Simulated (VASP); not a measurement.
# TaCuN2 (R-3m) in VASP: single point with r2SCAN

Aim: the single point of TaCuN2 with r2SCAN.

Everything below comes from runs of VASP 6.6.1. Logs are shortened: lines on timing, memory, paths and dates and some standing lists are left out, and cuts for length are marked.

## (1) The cell of the first run

It takes space group R-3m (No. 166, trigonal). Conventional cell: a = 3.139 Å, b = 3.139 Å, c = 17.387 Å, α = 90.00°, β = 90.00°, γ = 120.00°. Within 2.8 Å of Ta (site symmetry -3m) lie 6 N at 2.10 Å. Within 2.4 Å of Cu (site symmetry -3m) lie 2 N at 1.84 Å. Within 2.4 Å of N (site symmetry 3m) lie 1 Cu at 1.84 Å and 3 Ta at 2.10 Å.

## (2) Single point, r2SCAN

File POSCAR:

```
TaCuN2
1.0
    1.5695933674      0.9062068170      5.7956690535
   -1.5695933674      0.9062068170      5.7956690535
    0.0000000000     -1.8124086427      5.7956698339
Ta Cu N
1 1 2
Direct
    0.5000000000      0.5000000000      0.5000000000
    0.0000000000      0.0000000000      0.0000000000
    0.1061126098      0.1061126098      0.1061126098
    0.8938873902      0.8938873902      0.8938873902
```

File INCAR.step1:

```
SYSTEM = TaCuN2
ALGO     = Normal         ! electronic algorithm
EDIFF    = 1E-5           ! SCF threshold, eV
ENCUT    = 900            ! plane-wave cutoff, eV
GGA      = PE             ! functional
GGA_COMPAT= .False.      
ISMEAR   = -1             ! smearing method
LASPH    = .True.         ! aspherical terms in the spheres
LCHARG   = .False.        ! write CHGCAR
LREAL    = .False.        ! projectors in reciprocal space
LWAVE    = .True.         ! write WAVECAR
NBANDS   = 29             ! bands
NELM     = 120            ! most SCF steps
PREC     = Accurate       ! precision mode
SIGMA    = 0.1            ! smearing width, eV
```

File INCAR.step2:

```
SYSTEM = TaCuN2
ALGO     = Normal         ! electronic algorithm
EDIFF    = 1E-6           ! SCF threshold, eV
ENCUT    = 900            ! plane-wave cutoff, eV
GGA_COMPAT= .False.      
ISIF     = 2              ! what is computed and relaxed
ISMEAR   = -1             ! smearing method
ISTART   = 1            
LASPH    = .True.         ! aspherical terms in the spheres
LCHARG   = .False.        ! write CHGCAR
LMIXTAU  = .True.       
LREAL    = .False.        ! projectors in reciprocal space
LWAVE    = .False.        ! write WAVECAR
METAGGA  = R2SCAN         ! meta-GGA
NBANDS   = 29             ! bands
NELM     = 120            ! most SCF steps
PREC     = Accurate       ! precision mode
SIGMA    = 0.1            ! smearing width, eV
```

File KPOINTS:

```
k-points
0
Gamma
  8 8 8
  0 0 0
```

Potentials or basis: VASP PAW PBE potentials, release 64 (Ta_sv_GW, Cu_sv_GW, N).

Started as:

```console
cat potpaw_PBE.64/Ta_sv_GW/POTCAR potpaw_PBE.64/Cu_sv_GW/POTCAR potpaw_PBE.64/N/POTCAR > POTCAR
cp INCAR.step1 INCAR
mpirun -np 1 vasp_std > vasp.out
cp INCAR.step2 INCAR
mpirun -np 1 vasp_std > vasp.out
```

OUTCAR:

```text
SYSTEM = TaCuN2
   EDIFF = 1E-6
   ENCUT = 900
   ISIF = 2
   ISMEAR = -1
   ISTART = 1
   LASPH = .True.
   LREAL = .False.
   METAGGA = R2SCAN
   NELM = 120
   PREC = Accurate

 ion  position               nearest neighbor table
   1  0.500  0.500  0.500-   3 2.10   3 2.10   4 2.10   4 2.10   3 2.10   4 2.10
   2  0.000  0.000  0.000-   3 1.84   4 1.84
   3  0.106  0.106  0.106-   2 1.84   1 2.10   1 2.10   1 2.10
   4  0.894  0.894  0.894-   2 1.84   1 2.10   1 2.10   1 2.10

  LATTYP: Found a trigonal (rhomboedric) cell.
 ALAT       =     6.0724471107
 COS(alpha) =     0.8663783521

  Lattice vectors:

 A1 = (   1.5695933674,   0.9062068170,   5.7956690535)
 A2 = (  -1.5695933674,   0.9062068170,   5.7956690535)
 A3 = (   0.0000000000,  -1.8124086427,   5.7956698339)

Analysis of symmetry for initial positions (statically):
=====================================================================
 Subroutine PRICEL returns:
 Original cell was already a primitive cell.

 Routine SETGRP: Setting up the symmetry group for a
 trigonal (rhombohedral) supercell.

 Subroutine GETGRP returns: Found 12 space group operations
 (whereof 12 operations were pure point group operations)
 out of a pool of 12 trial point group operations.

The static configuration has the point symmetry D_3d.

Analysis of symmetry for dynamics (positions and initial velocities):
=====================================================================
 Subroutine PRICEL returns:
 Original cell was already a primitive cell.

 Routine SETGRP: Setting up the symmetry group for a
 trigonal (rhombohedral) supercell.

 Subroutine GETGRP returns: Found 12 space group operations
 (whereof 12 operations were pure point group operations)
 out of a pool of 12 trial point group operations.

The dynamic configuration has the point symmetry D_3d.

 Subroutine INISYM returns: Found 12 space group operations
 (whereof 12 operations are pure point group operations),
 and found     1 'primitive' translations

----------------------------------------------------------------------------------------

                                     Primitive cell

  volume of cell :      49.4616

  direct lattice vectors                    reciprocal lattice vectors
     1.569593367  0.906206817  5.795669054     0.318553844  0.183917164  0.057514156
    -1.569593367  0.906206817  5.795669054    -0.318553844  0.183917164  0.057514156
     0.000000000 -1.812408643  5.795669834     0.000000000 -0.367834278  0.057514314

  length of vectors
     6.072447111  6.072447111  6.072447111     0.372303576  0.372303576  0.372303576

  position of ions in fractional coordinates (direct lattice)
     0.500000000  0.500000000  0.500000000
     0.000000000  0.000000000  0.000000000
     0.106112610  0.106112610  0.106112610
     0.893887390  0.893887390  0.893887390

  ion indices of the primitive-cell ions
   primitive index   ion index
                 1           1
                 2           2
                 3           3
                 4           4

----------------------------------------------------------------------------------------

 KPOINTS: k-points

Automatic generation of k-mesh.
 Grid dimensions read from file:
 generate k-points for:    8    8    8

 Generating k-lattice:

  Cartesian coordinates                     Fractional coordinates (reciprocal lattice)
     0.039819230  0.022989645  0.007189269     0.125000000  0.000000000  0.000000000
    -0.039819230  0.022989645  0.007189269     0.000000000  0.125000000  0.000000000
     0.000000000 -0.045979285  0.007189289    -0.000000000 -0.000000000  0.125000000

  Length of vectors
     0.046537947  0.046537947  0.046537947

  Shift w.r.t. Gamma in fractional coordinates (k-lattice)
     0.000000000  0.000000000  0.000000000

 Subroutine IBZKPT returns following result:
 ===========================================

 Found     65 irreducible k-points:

 Following reciprocal coordinates:
            Coordinates               Weight
  0.000000  0.000000  0.000000      1.000000
  0.125000  0.000000  0.000000      6.000000
  0.250000  0.000000  0.000000      6.000000
  0.375000  0.000000  0.000000      6.000000
  0.500000  0.000000  0.000000      3.000000
  0.125000  0.125000  0.000000      6.000000
[... 16 lines left out ...]
  0.250000  0.125000  0.125000      6.000000
  0.375000  0.125000  0.125000      6.000000
 [... further k-points ...]
   k-points           NKPTS =     65   k-points in BZ     NKDIM =     65   number of bands    NBANDS=     29
   number of dos      NEDOS =    301   number of ions     NIONS =      4
   total plane-waves  NPLWV = 216000
   dimension x,y,z NGX =    60 NGY =   60 NGZ =   60
   dimension x,y,z NGXF=   120 NGYF=  120 NGZF=  120
   ions per type =               1   1   2
   NGX,Y,Z   is equivalent  to a cutoff of  16.43, 16.43, 16.43 a.u.
   NGXF,Y,Z  is equivalent  to a cutoff of  32.85, 32.85, 32.85 a.u.
 SYSTEM =  TaCuN2
   PREC   = accura    normal or accurate (medium, high low for compatibility)
   ISTART =      1    job   : 0-new  1-cont  2-samecut
   ICHARG =      0    charge: 1-file 2-atom 10-const
   ISPIN  =      1    spin polarized calculation?
   LNONCOLLINEAR =      F non collinear calculations
   LSORBIT =      F    spin-orbit coupling
   LASPH  =      T    aspherical Exc in radial PAW
   ENCUT  =  900.0 eV  66.15 Ry    8.13 a.u.  14.85 14.85 14.85*2*pi/ulx,y,z
   NELM   =    120;   NELMIN=  2; NELMDL=  0     # of ELM steps
   EDIFF  = 0.1E-05   stopping-criterion for ELM
   LREAL  =      F    real-space projection
   EDIFFG = 0.1E-04   stopping-criterion for IOM
   NSW    =      0    number of steps for IOM
   IBRION =     -1    ionic relax: 0-MD 1-quasi-New 2-CG
   NFREE  =      0    steps in history (QN), initial steepest desc. (CG)
   ISIF   =      2    stress and relaxation
   ISYM   =      2    0-nonsym 1-usesym 2-fastsym
   POTIM  = 0.5000    time-step for ionic-motion
   TEBEG  =    0.0;   TEEND  =   0.0 temperature during run
   PSTRESS=    0.0 pullay stress
   NELECT =      42.0000    total number of electrons
   NUPDOWN=      -1.0000    fix difference up-down
   EMIN   =  10.00;   EMAX   =-10.00  energy-range for DOS
   EFERMI =   0.00;   METHOD = LEGACY
   ISMEAR =    -1;   SIGMA  =   0.10  broadening in eV -4-tet -1-fermi 0-gaus
   EFERMI_NEDOS =   21; number of points for ismear=-14 and -15
   IALGO  =     38    algorithm
   IMIX   =      4    mixing-type and parameters
     AMIX     =   0.40;   BMIX     =  1.00
     AMIX_MAG =   1.60;   BMIX_MAG =  1.00
  volume/ion in A,a.u.               =      12.37        83.45
  Fermi-wavevector in a.u.,A,eV,Ry     =   1.550250  2.929548 32.698544  2.403275
  Thomas-Fermi vector in A             =   2.654940
   LORBIT       =      0    0 simple, 1 ext, 2 COOP (PROOUT), +10 PAW based schemes
   METAGGA = R2SCAN    functional components
   LHFCALC =     F    Hartree Fock is set to
   AEXX    =    0.0000 exact exchange contribution
   IVDW    =     0    specifies the selected vdW correction
   LEPSILON=     F    determine dielectric tensor
   LRPA    =     F    only Hartree local field effects (RPA)
 non-spin polarized calculation
  energy-cutoff  :      900.00
  volume of cell :       49.46
 maximum number of plane-waves:      3071
   NGX = 29   NGY = 29   NGZ = 29

 number of electron      42.0000003 magnetization

 Free energy of the ion-electron system (eV)
  ---------------------------------------------------
  ext. energy  EPLUGINS =         0.00000000
  ---------------------------------------------------
  free energy    TOTEN  =       -83.18971190 eV

  energy without entropy =      -83.18871884  energy(sigma->0) =      -83.18921537

 E-fermi :   7.1589     XC(G=0): -12.5752

 val. band max:        6.8191966103   @ k =   0.5000   0.5000   0.5000
 cond. band min:       7.5564096558   @ k =   0.5000   0.0000   0.0000
 fundamental gap:      0.7372130454
 Fermi energy:         7.1588787994

 k-point     1 :       0.0000    0.0000    0.0000
  band No.  band energies     occupation
      1    -108.7932      2.00000
      2     -64.8170      2.00000
      3     -64.5532      2.00000
      4     -64.5532      2.00000
      5     -64.1293      2.00000
      6     -29.9061      2.00000
[... 21 lines left out ...]
     28      15.1426      0.00000
     29      17.2427      0.00000

 k-point     2 :       0.1250    0.0000    0.0000
  band No.  band energies     occupation
      1    -108.7931      2.00000
      2     -64.8169      2.00000
      3     -64.5540      2.00000
      4     -64.5534      2.00000
      5     -64.1242      2.00000
      6     -29.8885      2.00000
[... 21 lines left out ...]
     28      16.5906      0.00000
     29      17.3321      0.00000

 k-point     3 :       0.2500    0.0000    0.0000
  band No.  band energies     occupation
      1    -108.7930      2.00000
      2     -64.8167      2.00000
      3     -64.5559      2.00000
      4     -64.5539      2.00000
      5     -64.1118      2.00000
      6     -29.8991      2.00000
[... 21 lines left out ...]
     28      16.6481      0.00000
     29      17.7752      0.00000

 k-point     4 :       0.3750    0.0000    0.0000
  band No.  band energies     occupation
      1    -108.7929      2.00000
      2     -64.8166      2.00000
      3     -64.5579      2.00000
      4     -64.5545      2.00000
      5     -64.0994      2.00000
      6     -30.1160      2.00000
[... 597 lines left out ...]
     28      15.0704      0.00000
     29      16.7279      0.00000

 k-point    23 :       0.2500    0.1250    0.1250
  band No.  band energies     occupation
      1    -108.7931      2.00000
      2     -64.8169      2.00000
      3     -64.5540      2.00000
      4     -64.5534      2.00000
      5     -64.1242      2.00000
      6     -29.8886      2.00000
[... 21 lines left out ...]
     28      16.5872      0.00000
     29      16.9759      0.00000

 k-point    24 :       0.3750    0.1250    0.1250
  band No.  band energies     occupation
      1    -108.7930      2.00000
      2     -64.8167      2.00000
      3     -64.5559      2.00000
      4     -64.5539      2.00000
      5     -64.1118      2.00000
      6     -29.8991      2.00000
[... 21 lines left out ...]
     28      17.0502      0.00000
     29      17.8504      0.00000

 [... further k-points ...]

------------------------ aborting loop because EDIFF is reached ----------------------------------------

  FORCE on cell =-STRESS in cart. coord.  units (eV):
  Direction    XX          YY          ZZ          XY          YZ          ZX
  --------------------------------------------------------------------------------------
  -------------------------------------------------------------------------------------
  Total        0.0442343      0.0442343      0.0526854      0.0000000      0.0000000      0.0000000
  in kB        1.4328520      1.4328520      1.7066016      0.0000000      0.0000001      0.0000000
  external PRESSURE =       1.5241019 kB  Pullay stress =       0.0000000 kB

 VOLUME and BASIS-vectors are now :
 -----------------------------------------------------------------------------
  energy-cutoff  :      900.00
  volume of cell :       49.46
      direct lattice vectors                 reciprocal lattice vectors
     1.569593367  0.906206817  5.795669054     0.318553844  0.183917164  0.057514156
    -1.569593367  0.906206817  5.795669054    -0.318553844  0.183917164  0.057514156
     0.000000000 -1.812408643  5.795669834     0.000000000 -0.367834278  0.057514314

 POSITION                                       TOTAL-FORCE (eV/Angst)
 -----------------------------------------------------------------------------------
      0.00000      0.00000      8.69350         0.000000      0.000000     -0.000000
      0.00000      0.00000      0.00000        -0.000000      0.000000     -0.000000
      0.00000      0.00000      1.84498        -0.000000     -0.000000     -0.020573
      0.00000      0.00000     15.54203        -0.000000      0.000000      0.020573
 -----------------------------------------------------------------------------------
    total drift:                                0.000000      0.000000     -0.000000

  FREE ENERGIE OF THE ION-ELECTRON SYSTEM (eV)
  ---------------------------------------------------
  free  energy   TOTEN  =       -83.1897119021 eV

  energy  without entropy=      -83.1887188423  energy(sigma->0) =      -83.18921537
```

It took 35 min on 1 thread of Intel Xeon Platinum 8488C (Sapphire Rapids), shared host; peak memory 0.75 GiB.

Results:

```yaml
Free_energy: -83.1897 eV
Pressure: 0.2 GPa
Largest_force: 0.021 eV/Å
Band_gap_on_the_k_mesh: 0.74 eV (least direct gap 0.97 eV)
```

Forces on the atoms (eV/Å):
```
Ta   0.000  0.000  0.000
Cu   0.000  0.000  0.000
N    0.000  0.000 -0.021
N    0.000  0.000  0.021
```

Caveat: the PAW data sets were made with another functional, which shifts forces and pressure a little; spin-orbit coupling is left out, which moves the levels of the heavy elements. A k mesh can miss the band edges.
